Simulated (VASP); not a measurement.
# Gap, carriers and strain in MoS2, part 8 of 11

Aim: the gap of MoS2, the masses at its band edges and their response to strain. The start is a computed cell from the Materials Project.

VASP 6.6.1, plane waves and PAW; the level of theory is named at each step.

So far. Step 8 (Bands on the mesh of the strain series): The value for the least gap on mesh and path stays at 1.55 eV, as in step 3 (changed since: k-mesh 10×10×2 and points per path segment 16). Step 10 (Bands of the strained cell, strain hydrostatic -0.5 %): For the least gap on mesh and path, step 8 gave 1.55 eV; this run, with strain hydrostatic -0.5 %, gives 1.67 eV.

## 16. Bands of the strained cell, strain along x 0.5 %

Level of this step: PBEsol; plane waves and PAW (Mo_sv, S) (VASP).

Input file INCAR:

```
SYSTEM = MoS2
PREC = Accurate
ENCUT = 400
EDIFF = 1E-06
NELM = 100
ISMEAR = 0
SIGMA = 0.02
LREAL = .FALSE.
ALGO = Normal
GGA = PS
NBANDS = 26
LASPH = .TRUE.
LORBIT = 11
LWAVE = .FALSE.
LCHARG = .FALSE.
KPAR = 4
ISIF = 2
```

Input file POSCAR:

```
MoS2
1.0
    3.2000466280      0.0000000000      0.0000000000
   -1.6000233140      2.7575340030      0.0000000000
    0.0000000000      0.0000000000     17.3346000000
Mo S
1 2
Direct
    0.9998048564      0.9996097128      0.0000000000
    0.3334309048      0.6668618106      0.0889058016
    0.3334309048      0.6668618106      0.9110941984
```

Input file KPOINTS:

```
Automatic mesh
0
Gamma
10 10 2
0 0 0
```

Input file KPOINTS_OPT:

```
Line mode
16
Line-mode
Reciprocal
  0.00000000   0.00000000   0.00000000 GAMMA
  0.66833750  -0.33416875   0.00000000 X

  0.66833750  -0.33416875   0.00000000 X
  0.50000000   0.00000000   0.00000000 S

  0.50000000   0.00000000   0.00000000 S
  0.50000000   0.00000000   0.50000000 R

  0.50000000   0.00000000   0.50000000 R
  0.66833750  -0.33416875   0.50000000 A

  0.66833750  -0.33416875   0.50000000 A
  0.00000000   0.00000000   0.50000000 Z

  0.00000000   0.00000000   0.50000000 Z
  0.00000000   0.00000000   0.00000000 GAMMA

  0.00000000   0.00000000   0.00000000 GAMMA
  0.00000000   0.50000000   0.00000000 Y

  0.00000000   0.50000000   0.00000000 Y
  0.33166250   0.33416875   0.00000000 X1

  0.33166250   0.33416875   0.00000000 X1
  0.33166250   0.33416875   0.50000000 A1

  0.33166250   0.33416875   0.50000000 A1
  0.00000000   0.50000000   0.50000000 T

  0.00000000   0.50000000   0.50000000 T
  0.00000000   0.50000000   0.00000000 Y

  0.00000000   0.00000000   0.50000000 Z
  0.00000000   0.50000000   0.50000000 T
```

Potentials, in the order of the species: Mo_sv and S (PBE family, release 64).

Started as:

```console
$ mpirun -np 4 vasp_std
```

Output:

```text
[... set-up lines as in an earlier step ...]
 entering main loop
       N       E                     dE             d eps       ncg     rms          rms(c)
DAV:   1     0.116982487943E+03    0.11698E+03   -0.10806E+04  4088   0.681E+02
DAV:   2    -0.173020209718E+02   -0.13428E+03   -0.12949E+03  4278   0.187E+02
DAV:   3    -0.247910213692E+02   -0.74890E+01   -0.74058E+01  4010   0.373E+01
DAV:   4    -0.249240185255E+02   -0.13300E+00   -0.13290E+00  4268   0.545E+00
[...]
DAV:  20    -0.233991377353E+02   -0.28924E-05   -0.73132E-08  2872   0.109E-03    0.351E-04
DAV:  21    -0.233991402479E+02   -0.25127E-05   -0.62423E-08  2842   0.691E-04    0.243E-04
DAV:  22    -0.233991404869E+02   -0.23894E-06   -0.27151E-09  2674   0.188E-04
   1 F= -.23399140E+02 E0= -.23399140E+02  d E =-.177866E-13
 Start KPOINTS_OPT (optional k-point list driver)
k-point batch [1-62\192]
       N       E                     dE             ncg
DAV:   1    -0.205511294774E+05   -0.68822E+05     4160
DAV:   2    -0.282336557563E+05   -0.76825E+04     4354
DAV:   3    -0.286231440728E+05   -0.38949E+03     3886
DAV:   4    -0.286295109226E+05   -0.63668E+01     4286
DAV:   5    -0.286296429733E+05   -0.13205E+00     4174
DAV:   6    -0.286296475615E+05   -0.45882E-02     4534
DAV:   7    -0.286296476973E+05   -0.13579E-03     4124
DAV:   8    -0.286296477031E+05   -0.58274E-05     3666
DAV:   9    -0.286296477034E+05   -0.31683E-06     2946
[...]
k-point batch [187-192\192]
       N       E                     dE             ncg
DAV:   1     0.410861732832E+05   -0.64162E+04      408
DAV:   2     0.403426548546E+05   -0.74352E+03      388
DAV:   3     0.402974732649E+05   -0.45182E+02      380
DAV:   4     0.402967247029E+05   -0.74856E+00      376
DAV:   5     0.402967077828E+05   -0.16920E-01      424
DAV:   6     0.402967073042E+05   -0.47861E-03      408
DAV:   7     0.402967072876E+05   -0.16614E-04      414
DAV:   8     0.402967072869E+05   -0.70687E-06      382
```

The job ended after 2.1 min (4 MPI ranks of AMD EPYC 7R43, shared host; peak memory 1.5 GiB; 8.2 min of CPU time).

OUTCAR, selected parts (step 16):

```text
  Total       -1.6971780     -1.4366728     -0.1118935      0.0000000      0.0000000      0.0000000
  in kB      -17.7765288    -15.0479538     -1.1719916      0.0000000      0.0000000      0.0000000
  external PRESSURE =     -11.3321581 kB  Pullay stress =       0.0000000 kB

 POSITION                                       TOTAL-FORCE (eV/Angst)
 -----------------------------------------------------------------------------------
      1.60002      2.75646      0.00000         0.000000      0.000758      0.000000
     -0.00000      1.83889      1.54115        -0.000000     -0.000379      0.000470
     -0.00000      1.83889     15.79345        -0.000000     -0.000379     -0.000470
 -----------------------------------------------------------------------------------
    total drift:                                0.000002     -0.000048     -0.000000

  FREE ENERGIE OF THE ION-ELECTRON SYSTEM (eV)
  ---------------------------------------------------
  free  energy   TOTEN  =       -23.3991404869 eV

  energy  without entropy=      -23.3991404869  energy(sigma->0) =      -23.39914049

[... 2 parts as in an earlier step ...]

[... 1 further part left out ...]
[key lines of the parts left out:]
E-fermi :  -1.3291
```

The electronic bands at the labelled points (eV, zero at the valence-band top; v1 is the highest filled band, c1 the lowest empty one):

| point | v4 | v3 | v2 | v1 | c1 | c2 | c3 | c4 |
| --- | --- | --- | --- | --- | --- | --- | --- | --- |
| Γ | -1.78 | -1.70 | -1.67 | 0.00 | 2.65 | 2.68 | 2.96 | 3.00 |
| 0.53 of the way | -3.35 | -2.20 | -1.14 | -0.90 | 1.91 | 2.40 | 2.68 | 4.23 |
| X | -3.68 | -2.95 | -2.18 | -0.14 | 1.48 | 3.05 | 3.50 | 4.81 |
| 0.53 of the way | -3.24 | -2.35 | -1.90 | -0.47 | 2.02 | 2.90 | 3.54 | 4.30 |
| S | -3.32 | -1.89 | -1.11 | -0.74 | 2.11 | 2.64 | 3.82 | 4.31 |
| 0.53 of the way | -3.32 | -1.89 | -1.11 | -0.74 | 2.11 | 2.64 | 3.82 | 4.31 |
| R | -3.32 | -1.89 | -1.11 | -0.74 | 2.11 | 2.64 | 3.82 | 4.31 |
| 0.47 of the way | -3.24 | -2.35 | -1.90 | -0.47 | 2.02 | 2.90 | 3.54 | 4.30 |
| A | -3.68 | -2.95 | -2.18 | -0.14 | 1.48 | 3.05 | 3.50 | 4.81 |
| 0.47 of the way | -3.35 | -2.20 | -1.14 | -0.90 | 1.91 | 2.40 | 2.68 | 4.23 |
| Z | -1.78 | -1.70 | -1.67 | 0.00 | 2.65 | 2.68 | 2.96 | 3.00 |
| 0.53 of the way | -1.78 | -1.70 | -1.67 | 0.00 | 2.65 | 2.68 | 2.96 | 3.00 |
| Γ | -1.78 | -1.70 | -1.67 | 0.00 | 2.65 | 2.68 | 2.96 | 3.00 |
| 0.47 of the way | -2.60 | -2.10 | -1.29 | -0.68 | 2.17 | 2.32 | 2.73 | 3.64 |
| Y | -3.37 | -1.88 | -1.16 | -0.71 | 2.11 | 2.65 | 3.80 | 4.29 |
| 0.53 of the way | -3.24 | -2.61 | -1.91 | -0.43 | 1.96 | 3.01 | 3.42 | 4.38 |
| X1 | -3.68 | -2.95 | -2.18 | -0.14 | 1.48 | 3.05 | 3.50 | 4.81 |
| 0.53 of the way | -3.68 | -2.95 | -2.18 | -0.14 | 1.48 | 3.05 | 3.50 | 4.81 |
| A1 | -3.68 | -2.95 | -2.18 | -0.14 | 1.48 | 3.05 | 3.50 | 4.81 |
| 0.53 of the way | -3.27 | -2.36 | -1.89 | -0.46 | 2.03 | 2.91 | 3.54 | 4.27 |
| T | -3.37 | -1.88 | -1.16 | -0.71 | 2.11 | 2.65 | 3.80 | 4.29 |
| 0.53 of the way | -3.37 | -1.88 | -1.16 | -0.71 | 2.11 | 2.65 | 3.80 | 4.29 |
| Y | -3.37 | -1.88 | -1.16 | -0.71 | 2.11 | 2.65 | 3.80 | 4.29 |
| jump to Z | -1.78 | -1.70 | -1.67 | 0.00 | 2.65 | 2.68 | 2.96 | 3.00 |
| 0.53 of the way | -2.77 | -1.92 | -1.41 | -0.86 | 2.18 | 2.23 | 2.92 | 3.80 |
| T | -3.37 | -1.88 | -1.16 | -0.71 | 2.11 | 2.65 | 3.80 | 4.29 |

Of the projections kept (Mo, S), the largest for each band there; the rest of the weight can lie on other orbitals:

| point | v4 | v3 | v2 | v1 | c1 | c2 | c3 | c4 |
| --- | --- | --- | --- | --- | --- | --- | --- | --- |
| Γ | S 0.94 | Mo 0.62 | Mo 0.62 | Mo 0.80 | S 0.51 | S 0.51 | S 0.60 | S 0.60 |
| X | S 0.65 | S 0.88 | S 0.62 | Mo 0.84 | Mo 0.93 | Mo 0.78 | Mo 0.80 | Mo 0.70 |
| S | Mo 0.57 | S 0.73 | S 0.82 | Mo 0.69 | Mo 0.96 | Mo 0.92 | Mo 0.64 | Mo 0.60 |
| R | Mo 0.57 | S 0.73 | S 0.82 | Mo 0.69 | Mo 0.96 | Mo 0.92 | Mo 0.64 | Mo 0.60 |
| A | S 0.65 | S 0.88 | S 0.62 | Mo 0.84 | Mo 0.93 | Mo 0.78 | Mo 0.80 | Mo 0.70 |
| Z | S 0.94 | Mo 0.62 | Mo 0.62 | Mo 0.80 | S 0.51 | S 0.51 | S 0.60 | S 0.60 |

Between step 8 and this run (strain along x 0.5 %) the value for the least gap on mesh and path moves from 1.55 eV to 1.48 eV.

## 17. Strained cell, atoms relaxed, box 17.3 Å

Edit INCAR of step 16 so:

```diff
@@ -10,3 +10,3 @@
 GGA = PS
-NBANDS = 26
+NBANDS = 19
 LASPH = .TRUE.
@@ -16,2 +16,5 @@
 KPAR = 4
+IBRION = 2
+NSW = 30
 ISIF = 2
+EDIFFG = -0.003
```

Input file POSCAR:

```
MoS2
1.0
    3.1841259980      0.0000000000      0.0000000000
   -1.5920629990      2.7437463330      0.0000000000
    0.0000000000      0.0000000000     17.3346000000
Mo S
1 2
Direct
    0.0000000000      0.0000000000      0.0000000000
    0.3333333330      0.6666666670      0.0890605251
    0.3333333330      0.6666666670      0.9109394749
```

KPOINTS is that of step 16.

Started as:

```console
$ mpirun -np 4 vasp_std
```

Output:

```text
[... set-up lines as in an earlier step ...]
 entering main loop
       N       E                     dE             d eps       ncg     rms          rms(c)
DAV:   1     0.127158900603E+03    0.12716E+03   -0.11177E+04  3212   0.934E+02
DAV:   2    -0.165322119523E+02   -0.14369E+03   -0.14077E+03  3227   0.233E+02
DAV:   3    -0.247829682057E+02   -0.82508E+01   -0.81904E+01  3007   0.494E+01
DAV:   4    -0.249143253195E+02   -0.13136E+00   -0.13110E+00  3096   0.665E+00
[...]
DAV:  20    -0.234113520345E+02   -0.11688E-04   -0.85938E-07  2289   0.263E-03    0.728E-04
DAV:  21    -0.234113540247E+02   -0.19902E-05   -0.11708E-07  2021   0.932E-04    0.446E-04
DAV:  22    -0.234113543019E+02   -0.27715E-06   -0.71403E-09  1604   0.358E-04
   1 F= -.23411354E+02 E0= -.23411354E+02  d E =-.234114E+02
[... from here on, the cycles between the ionic steps are left out ...]
   2 F= -.23411505E+02 E0= -.23411505E+02  d E =-.150853E-03
   3 F= -.23411506E+02 E0= -.23411506E+02  d E =-.151422E-03
   4 F= -.23411506E+02 E0= -.23411506E+02  d E =-.151405E-03
   5 F= -.23411512E+02 E0= -.23411512E+02  d E =-.580291E-05
   6 F= -.23411512E+02 E0= -.23411512E+02  d E =-.632749E-05
[...]
reached required accuracy - stopping structural energy minimisation
```

The job ended after 91 s (4 MPI ranks; peak memory 1.2 GiB; 5.1 min of CPU time).

OUTCAR, selected parts (step 17):

```text
  Total       -1.2567840     -0.9856093     -0.1166808      0.0000000      0.0000000      0.0000000
  in kB      -13.2960674    -10.4271920     -1.2344168      0.0000000      0.0000000      0.0000000
  external PRESSURE =      -8.3192254 kB  Pullay stress =       0.0000000 kB

 POSITION                                       TOTAL-FORCE (eV/Angst)
 -----------------------------------------------------------------------------------
      1.59206      2.74266      0.00000         0.000000      0.000961      0.000000
     -0.00000      1.82971      1.54645         0.000000     -0.000480      0.000276
     -0.00000      1.82971     15.78815         0.000000     -0.000480     -0.000276
 -----------------------------------------------------------------------------------
    total drift:                                0.000002      0.000049     -0.000000

  FREE ENERGIE OF THE ION-ELECTRON SYSTEM (eV)
  ---------------------------------------------------
  free  energy   TOTEN  =       -23.4115120347 eV

  energy  without entropy=      -23.4115120347  energy(sigma->0) =      -23.41151203

[... 2 parts as in an earlier step ...]

[... 2 further parts left out ...]
[key lines of the parts left out:]
E-fermi :  -1.3385
```

## 18. Bands of the strained cell, box 17.3 Å

Edit INCAR of step 17 so:

```diff
@@ -10,3 +10,3 @@
 GGA = PS
-NBANDS = 19
+NBANDS = 26
 LASPH = .TRUE.
@@ -16,5 +16,2 @@
 KPAR = 4
-IBRION = 2
-NSW = 30
 ISIF = 2
-EDIFFG = -0.003
```

Input file POSCAR:

```
MoS2
1.0
    3.1841259980      0.0000000000      0.0000000000
   -1.5920629990      2.7437463330      0.0000000000
    0.0000000000      0.0000000000     17.3346000000
Mo S
1 2
Direct
    0.9998020388      0.9996040777      0.0000000000
    0.3334323136      0.6668646282      0.0892120013
    0.3334323136      0.6668646282      0.9107879987
```

KPOINTS is that of step 17.

Input file KPOINTS_OPT:

```
Line mode
16
Line-mode
Reciprocal
  0.00000000   0.00000000   0.00000000 GAMMA
  0.66834592  -0.33417296   0.00000000 X

  0.66834592  -0.33417296   0.00000000 X
  0.50000000   0.00000000   0.00000000 S

  0.50000000   0.00000000   0.00000000 S
  0.50000000   0.00000000   0.50000000 R

  0.50000000   0.00000000   0.50000000 R
  0.66834592  -0.33417296   0.50000000 A

  0.66834592  -0.33417296   0.50000000 A
  0.00000000   0.00000000   0.50000000 Z

  0.00000000   0.00000000   0.50000000 Z
  0.00000000   0.00000000   0.00000000 GAMMA

  0.00000000   0.00000000   0.00000000 GAMMA
  0.00000000   0.50000000   0.00000000 Y

  0.00000000   0.50000000   0.00000000 Y
  0.33165408   0.33417296   0.00000000 X1

  0.33165408   0.33417296   0.00000000 X1
  0.33165408   0.33417296   0.50000000 A1

  0.33165408   0.33417296   0.50000000 A1
  0.00000000   0.50000000   0.50000000 T

  0.00000000   0.50000000   0.50000000 T
  0.00000000   0.50000000   0.00000000 Y

  0.00000000   0.00000000   0.50000000 Z
  0.00000000   0.50000000   0.50000000 T
```

Started as:

```console
$ mpirun -np 4 vasp_std
```

Output:

```text
[... set-up lines as in an earlier step ...]
 entering main loop
       N       E                     dE             d eps       ncg     rms          rms(c)
DAV:   1     0.119165881915E+03    0.11917E+03   -0.10858E+04  4112   0.684E+02
DAV:   2    -0.171794840025E+02   -0.13635E+03   -0.13126E+03  4162   0.188E+02
DAV:   3    -0.247814982393E+02   -0.76020E+01   -0.75239E+01  4048   0.378E+01
DAV:   4    -0.249163165153E+02   -0.13482E+00   -0.13470E+00  4196   0.551E+00
[...]
DAV:  20    -0.234115092435E+02   -0.27474E-05   -0.67732E-08  2876   0.105E-03    0.344E-04
DAV:  21    -0.234115116844E+02   -0.24409E-05   -0.60258E-08  2814   0.683E-04    0.200E-04
DAV:  22    -0.234115119621E+02   -0.27774E-06   -0.33522E-09  2596   0.196E-04
   1 F= -.23411512E+02 E0= -.23411512E+02  d E =-.101692E-46
 Start KPOINTS_OPT (optional k-point list driver)
k-point batch [1-62\192]
       N       E                     dE             ncg
DAV:   1    -0.204484049926E+05   -0.68749E+05     4152
DAV:   2    -0.281497482997E+05   -0.77013E+04     4422
DAV:   3    -0.285486384590E+05   -0.39889E+03     3832
DAV:   4    -0.285549913991E+05   -0.63529E+01     4394
DAV:   5    -0.285551165122E+05   -0.12511E+00     4124
DAV:   6    -0.285551205844E+05   -0.40722E-02     4588
DAV:   7    -0.285551207113E+05   -0.12688E-03     4144
DAV:   8    -0.285551207165E+05   -0.52259E-05     3574
DAV:   9    -0.285551207168E+05   -0.31691E-06     2946
[...]
k-point batch [187-192\192]
       N       E                     dE             ncg
DAV:   1     0.415761446324E+05   -0.65766E+04      408
DAV:   2     0.408377231039E+05   -0.73842E+03      394
DAV:   3     0.407970333359E+05   -0.40690E+02      376
DAV:   4     0.407963464639E+05   -0.68687E+00      384
DAV:   5     0.407963307408E+05   -0.15723E-01      416
DAV:   6     0.407963302400E+05   -0.50074E-03      424
DAV:   7     0.407963302225E+05   -0.17592E-04      384
DAV:   8     0.407963302217E+05   -0.77186E-06      376
```

It took 2.5 min on 4 MPI ranks; peak memory 1.4 GiB.

OUTCAR, selected parts (step 18):

```text
  Total       -1.2552412     -0.9853958     -0.1136800      0.0000000      0.0000000      0.0000000
  in kB      -13.2797448    -10.4249329     -1.2026701      0.0000000      0.0000000      0.0000000
  external PRESSURE =      -8.3024493 kB  Pullay stress =       0.0000000 kB

 POSITION                                       TOTAL-FORCE (eV/Angst)
 -----------------------------------------------------------------------------------
      1.59206      2.74266      0.00000        -0.000000      0.000547      0.000000
     -0.00000      1.82971      1.54645         0.000000     -0.000274     -0.000215
     -0.00000      1.82971     15.78815         0.000000     -0.000274      0.000215
 -----------------------------------------------------------------------------------
    total drift:                                0.000002     -0.000044     -0.000000

  FREE ENERGIE OF THE ION-ELECTRON SYSTEM (eV)
  ---------------------------------------------------
  free  energy   TOTEN  =       -23.4115119621 eV

  energy  without entropy=      -23.4115119621  energy(sigma->0) =      -23.41151196

[... 2 parts as in an earlier step ...]

[... 1 further part left out ...]
[key lines of the parts left out:]
E-fermi :  -1.2264
```

Electronic bands along the path, in eV, zero at the valence-band top; v1 is the highest filled band, c1 the lowest empty one:

| point | v4 | v3 | v2 | v1 | c1 | c2 | c3 | c4 |
| --- | --- | --- | --- | --- | --- | --- | --- | --- |
| Γ | -1.78 | -1.61 | -1.58 | 0.00 | 2.75 | 2.77 | 3.04 | 3.09 |
| 0.53 of the way | -3.33 | -2.13 | -1.10 | -0.85 | 1.95 | 2.49 | 2.76 | 4.32 |
| X | -3.63 | -2.92 | -2.16 | -0.07 | 1.61 | 3.08 | 3.60 | 4.94 |
| 0.53 of the way | -3.21 | -2.30 | -1.88 | -0.40 | 2.13 | 3.01 | 3.60 | 4.39 |
| S | -3.25 | -1.88 | -1.02 | -0.69 | 2.22 | 2.75 | 3.89 | 4.39 |
| 0.53 of the way | -3.25 | -1.88 | -1.02 | -0.69 | 2.22 | 2.75 | 3.89 | 4.39 |
| R | -3.25 | -1.88 | -1.02 | -0.69 | 2.22 | 2.75 | 3.89 | 4.39 |
| 0.53 of the way | -3.18 | -2.55 | -1.91 | -0.36 | 2.07 | 3.10 | 3.47 | 4.50 |
| A | -3.63 | -2.92 | -2.16 | -0.07 | 1.61 | 3.08 | 3.60 | 4.94 |
| 0.47 of the way | -3.33 | -2.13 | -1.10 | -0.85 | 1.95 | 2.49 | 2.76 | 4.32 |
| Z | -1.78 | -1.61 | -1.58 | 0.00 | 2.75 | 2.77 | 3.04 | 3.09 |
| 0.47 of the way | -1.78 | -1.61 | -1.58 | 0.00 | 2.75 | 2.77 | 3.04 | 3.09 |
| Γ | -1.78 | -1.61 | -1.58 | 0.00 | 2.75 | 2.77 | 3.04 | 3.09 |
| 0.53 of the way | -2.70 | -1.82 | -1.39 | -0.84 | 2.22 | 2.31 | 3.00 | 3.89 |
| Y | -3.31 | -1.87 | -1.06 | -0.67 | 2.23 | 2.76 | 3.87 | 4.37 |
| 0.47 of the way | -3.24 | -2.31 | -1.87 | -0.40 | 2.15 | 3.02 | 3.59 | 4.37 |
| X1 | -3.63 | -2.92 | -2.16 | -0.07 | 1.61 | 3.08 | 3.60 | 4.94 |
| 0.53 of the way | -3.63 | -2.92 | -2.16 | -0.07 | 1.61 | 3.08 | 3.60 | 4.94 |
| A1 | -3.63 | -2.92 | -2.16 | -0.07 | 1.61 | 3.08 | 3.60 | 4.94 |
| 0.47 of the way | -3.21 | -2.55 | -1.90 | -0.36 | 2.08 | 3.11 | 3.47 | 4.47 |
| T | -3.31 | -1.87 | -1.06 | -0.67 | 2.23 | 2.76 | 3.87 | 4.37 |
| 0.53 of the way | -3.31 | -1.87 | -1.06 | -0.67 | 2.23 | 2.76 | 3.87 | 4.37 |
| Y | -3.31 | -1.87 | -1.06 | -0.67 | 2.23 | 2.76 | 3.87 | 4.37 |
| jump to Z | -1.78 | -1.61 | -1.58 | 0.00 | 2.75 | 2.77 | 3.04 | 3.09 |
| 0.53 of the way | -2.70 | -1.82 | -1.39 | -0.84 | 2.22 | 2.31 | 3.00 | 3.89 |
| T | -3.31 | -1.87 | -1.06 | -0.67 | 2.23 | 2.76 | 3.87 | 4.37 |

Of the projections kept (Mo, S), the largest for each band there; the rest of the weight can lie on other orbitals:

| point | v4 | v3 | v2 | v1 | c1 | c2 | c3 | c4 |
| --- | --- | --- | --- | --- | --- | --- | --- | --- |
| Γ | S 0.94 | Mo 0.62 | Mo 0.62 | Mo 0.80 | S 0.51 | S 0.51 | S 0.60 | S 0.60 |
| X | S 0.64 | S 0.88 | S 0.62 | Mo 0.84 | Mo 0.93 | Mo 0.78 | Mo 0.80 | Mo 0.70 |
| S | Mo 0.57 | S 0.73 | S 0.82 | Mo 0.69 | Mo 0.96 | Mo 0.91 | Mo 0.64 | Mo 0.60 |
| R | Mo 0.57 | S 0.73 | S 0.82 | Mo 0.69 | Mo 0.96 | Mo 0.91 | Mo 0.64 | Mo 0.60 |
| A | S 0.64 | S 0.88 | S 0.62 | Mo 0.84 | Mo 0.93 | Mo 0.78 | Mo 0.80 | Mo 0.70 |
| Z | S 0.94 | Mo 0.62 | Mo 0.62 | Mo 0.80 | S 0.51 | S 0.51 | S 0.60 | S 0.60 |

Between step 8 and this run (strain along y -0.5 %) the value for the least gap on mesh and path moves from 1.55 eV to 1.61 eV.

[end of part 8 of 11]

[Lines on the potential files, build, host, timing and source positions are cut from VASP's logs without a mark.]

[Logs are printed without paths, hosts, clocks, repeated set-up lines and the standing remarks that a program may print on its own settings, such as how far it seeks lower states.]

[Hosts, paths, dates, database ids (printed as entryN), source tags and the programs' standing remarks are cut or masked in the printed files.]

[In band tables of VASP the shares of atoms and orbitals are scaled to a sum of 1 inside the atoms' spheres.]
